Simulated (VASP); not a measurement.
# Be2Ag (Fd-3m) in VASP: notebook, part 2 of 2

VASP 6.6.1.

## 4. Relaxation of cell and atoms, r2SCAN

This run uses another cell than the first one, of 10.35 Å³/atom.

The input, POSCAR:

```
Be2Ag
1.0
    0.0000000000      3.1435000000      3.1435000000
    3.1435000000      0.0000000000      3.1435000000
    3.1435000000      3.1435000000      0.0000000000
Be Ag
4 2
Direct
    0.6250000000      0.6250000000      0.6250000000
    0.1250000000      0.6250000000      0.6250000000
    0.6250000000      0.6250000000      0.1250000000
    0.6250000000      0.1250000000      0.6250000000
    0.0000000000      0.0000000000      0.0000000000
    0.2500000000      0.2500000000      0.2500000000
```

The input, INCAR.step1:

```
SYSTEM = Be2Ag
PREC     = Accurate       ! precision mode
ENCUT    = 600            ! plane-wave cutoff, eV
ISMEAR   = -1             ! smearing method
SIGMA    = 0.1            ! smearing width, eV
LREAL    = .False.        ! projectors in reciprocal space
LASPH    = .True.         ! aspherical terms in the spheres
NELM     = 60             ! most SCF steps
GGA      = PE             ! functional
ALGO     = Normal         ! electronic algorithm
EDIFF    = 1E-4           ! SCF threshold, eV
LWAVE    = .True.         ! write WAVECAR
LCHARG   = .False.        ! write CHGCAR
```

The input, INCAR.step2:

```
SYSTEM = Be2Ag
PREC     = Accurate       ! precision mode
ENCUT    = 600            ! plane-wave cutoff, eV
EDIFF    = 1E-7           ! SCF threshold, eV
ISMEAR   = -1             ! smearing method
SIGMA    = 0.1            ! smearing width, eV
LREAL    = .False.        ! projectors in reciprocal space
LASPH    = .True.         ! aspherical terms in the spheres
NELM     = 60             ! most SCF steps
ALGO     = Normal         ! electronic algorithm
ISIF     = 3              ! what is computed and relaxed
LWAVE    = .False.        ! write WAVECAR
LCHARG   = .False.        ! write CHGCAR
METAGGA  = R2SCAN         ! meta-GGA
LMIXTAU  = .True.       
IBRION   = 2              ! ionic algorithm
NSW      = 80             ! ionic steps
EDIFFG   = -0.01          ! ionic threshold
ISTART   = 1
```

The input, KPOINTS:

```
Automatic mesh
0
Gamma
  9 9 9
  0 0 0
```

Potentials or basis: VASP PAW PBE potentials, release 64 (Be, Ag).

The run is started by

```sh
> cat potpaw_PBE.64/Be/POTCAR potpaw_PBE.64/Ag/POTCAR > POTCAR
> cp INCAR.step1 INCAR
> mpirun -np 1 vasp_std > vasp.out
> cp INCAR.step2 INCAR
> mpirun -np 1 vasp_std > vasp.out
```

OUTCAR:

```text
SYSTEM = Be2Ag
   PREC = Accurate
   ENCUT = 600
   EDIFF = 1E-7
   ISMEAR = -1
   LREAL = .False.
   LASPH = .True.
   NELM = 60
   ISIF = 3
   METAGGA = R2SCAN
   IBRION = 2
   NSW = 80
   EDIFFG = -0.01
   ISTART = 1

 ion  position               nearest neighbor table
   1  0.625  0.625  0.625-   2 2.22   3 2.22   4 2.22   3 2.22   4 2.22   2 2.22   6 2.61   5 2.61
                             6 2.61   5 2.61   6 2.61   5 2.61
   2  0.125  0.625  0.625-   1 2.22   3 2.22   4 2.22   1 2.22   3 2.22   4 2.22   5 2.61   6 2.61
                             5 2.61   5 2.61   6 2.61   6 2.61
   3  0.625  0.625  0.125-   1 2.22   1 2.22   2 2.22   4 2.22   4 2.22   2 2.22   6 2.61   5 2.61
                             6 2.61   5 2.61   6 2.61   5 2.61
   4  0.625  0.125  0.625-   1 2.22   3 2.22   1 2.22   2 2.22   3 2.22   2 2.22   5 2.61   6 2.61
                             5 2.61   6 2.61   6 2.61   5 2.61
   5  0.000  0.000  0.000-   1 2.61   3 2.61   4 2.61   1 2.61   2 2.61   3 2.61   1 2.61   2 2.61
                             4 2.61   2 2.61   3 2.61   4 2.61   6 2.72   6 2.72   6 2.72   6 2.72
   6  0.250  0.250  0.250-   2 2.61   3 2.61   4 2.61   1 2.61   2 2.61   4 2.61   1 2.61   2 2.61
                             3 2.61   1 2.61   3 2.61   4 2.61   5 2.72   5 2.72   5 2.72   5 2.72

  LATTYP: Found a face centered cubic cell.
 ALAT       =     6.2870000000

  Lattice vectors:

[... 196 lines left out ...]
  Total        2.6344554      2.6344554      2.6344554     -0.0000000      0.0000000     -0.0000000
  in kB       67.9408610     67.9408610     67.9408610     -0.0000000      0.0000000     -0.0000000
  external PRESSURE =      67.9408610 kB  Pullay stress =       0.0000000 kB
[... 67 lines left out ...]
--------------------------------------- Ionic step        3  -------------------------------------------

 number of electron      30.0000001 magnetization

 Free energy of the ion-electron system (eV)
  ---------------------------------------------------
  ext. energy  EPLUGINS =         0.00000000
  ---------------------------------------------------
  free energy    TOTEN  =       -59.94438099 eV

  energy without entropy =      -59.91847022  energy(sigma->0) =      -59.93142561

 E-fermi :   8.1388     XC(G=0): -12.4525

 val. band max:        8.1173609871   @ k =   0.4444   0.3333   0.1111
 cond. band min:       8.2259531639   @ k =   0.1111   0.1111   0.0000
 fundamental gap:      0.1085921768
 Fermi energy:         8.1387798466

 k-point     1 :       0.0000    0.0000    0.0000
  band No.  band energies     occupation
      1      -2.4986      2.00000
      2       1.0966      2.00000
      3       1.0966      2.00000
      4       1.6348      2.00000
      5       1.6348      2.00000
      6       1.6348      2.00000
[... 505 lines left out ...]
      6       1.7562      2.00000
[... 11 lines left out ...]
     18      14.0169      0.00000
     19      14.3184      0.00000

 [... further k-points ...]

------------------------ aborting loop because EDIFF is reached ----------------------------------------

  FORCE on cell =-STRESS in cart. coord.  units (eV):
  Direction    XX          YY          ZZ          XY          YZ          ZX
  --------------------------------------------------------------------------------------
  -------------------------------------------------------------------------------------
  Total        0.0112470      0.0112470      0.0112470      0.0000000      0.0000000      0.0000000
  in kB        0.2771072      0.2771072      0.2771072      0.0000000      0.0000000      0.0000000
  external PRESSURE =       0.2771072 kB  Pullay stress =       0.0000000 kB
[... 21 lines left out ...]
  FREE ENERGIE OF THE ION-ELECTRON SYSTEM (eV)
  ---------------------------------------------------
  free  energy   TOTEN  =       -59.9443809921 eV

  energy  without entropy=      -59.9184702195  energy(sigma->0) =      -59.93142561

 reached required accuracy - stopping structural energy minimisation
```

OUTCAR.step1:

```text
SYSTEM = Be2Ag
   PREC = Accurate
   ENCUT = 600
   ISMEAR = -1
   LREAL = .False.
   LASPH = .True.
[... 771 lines left out ...]
      2.35763      3.92937      2.35763         0.000000     -0.000000     -0.000000
      0.00000      0.00000      0.00000         0.000000      0.000000      0.000000
      1.57175      1.57175      1.57175        -0.000000     -0.000000     -0.000000
 -----------------------------------------------------------------------------------
    total drift:                                0.000000     -0.000000      0.000000

  FREE ENERGIE OF THE ION-ELECTRON SYSTEM (eV)
  ---------------------------------------------------
  free  energy   TOTEN  =       -20.3130972449 eV

  energy  without entropy=      -20.2858755410  energy(sigma->0) =      -20.29948639
```

Wall time 9.1 min (1 thread of Intel Xeon 6975P-C (Granite Rapids), shared host); peak memory 0.26 GiB.

Results:

* Free energy: -59.9444 eV
* Relaxed volume: 10.84 Å³/atom
* Relaxed cell: a = 4.514 Å, b = 4.514 Å, c = 4.514 Å, α = 60.00°, β = 60.00°, γ = 60.00°
* Space group after relaxing (to 0.1 Å): Fd-3m (No. 227)
* Energy gained by relaxing: 9.8 meV/atom
* Ionic steps: 3
* Pressure after relaxing: 0.0 GPa
* Band gap on the k mesh: zero (bands 15 and 16 overlap by 2.18 eV)

The path:
```tsv
step	energy change (eV)	largest force (eV/Å)	pressure (GPa)	volume (Å³)
1	0.0000	0.0000	6.79	62.13
2	-0.0512	0.0000	-2.19	66.16
3	-0.0590	0.0000	0.03	65.03
```

Final structure:
```yaml
crystal:
  lattice:
    - [0.00000, 3.19171, 3.19171]
    - [3.19171, 0.00000, 3.19171]
    - [3.19171, 3.19171, 0.00000]
  atoms:
    - { symbol: Be, position: [0.62500, 0.62500, 0.62500] }
    - { symbol: Be, position: [0.12500, 0.62500, 0.62500] }
    - { symbol: Be, position: [0.62500, 0.62500, 0.12500] }
    - { symbol: Be, position: [0.62500, 0.12500, 0.62500] }
    - { symbol: Ag, position: [0.00000, 0.00000, 0.00000] }
    - { symbol: Ag, position: [0.25000, 0.25000, 0.25000] }
```

Levels at points of the mesh, in eV from the Fermi level:
```
           k point  band 13  band 14  band 15  band 16  band 17  band 18
(0.00, 0.00, 0.00)     0.40     0.40     0.40     2.92     3.36     3.36
```

Caveat: the PAW data sets were made with another functional, which shifts forces and pressure a little.

## 5. Overview

| task | cell | cutoff (eV) | gap on the mesh (eV) | pressure (GPa) |
| --- | --- | --- | --- | --- |
| single point | a = 4.572 Å, angles 60.0°, 6 atoms | 520 | none | -4.7 |
| single point | a = 4.601 Å, angles 60.0°, 6 atoms | 520 | none | -6.8 |
| relaxation of cell and atoms | relaxed from a = 4.446 Å, angles 60.0°, 6 atoms | 600 | none | 0.0 |

Alike in all rows: level r2SCAN; potentials or basis VASP PAW PBE potentials, release 64 (Be, Ag); no spin polarisation; k mesh 9 × 9 × 9; smearing fermi-dirac 0.1 eV.

Caveats: the PAW data sets were made with another functional, which shifts forces and pressure a little; the cell stands under tension (at least some runs).

Absolute energies hang on the potentials; compare differences alone.

The gap in the log of VASP goes by the Fermi energy; the results here count the filled bands.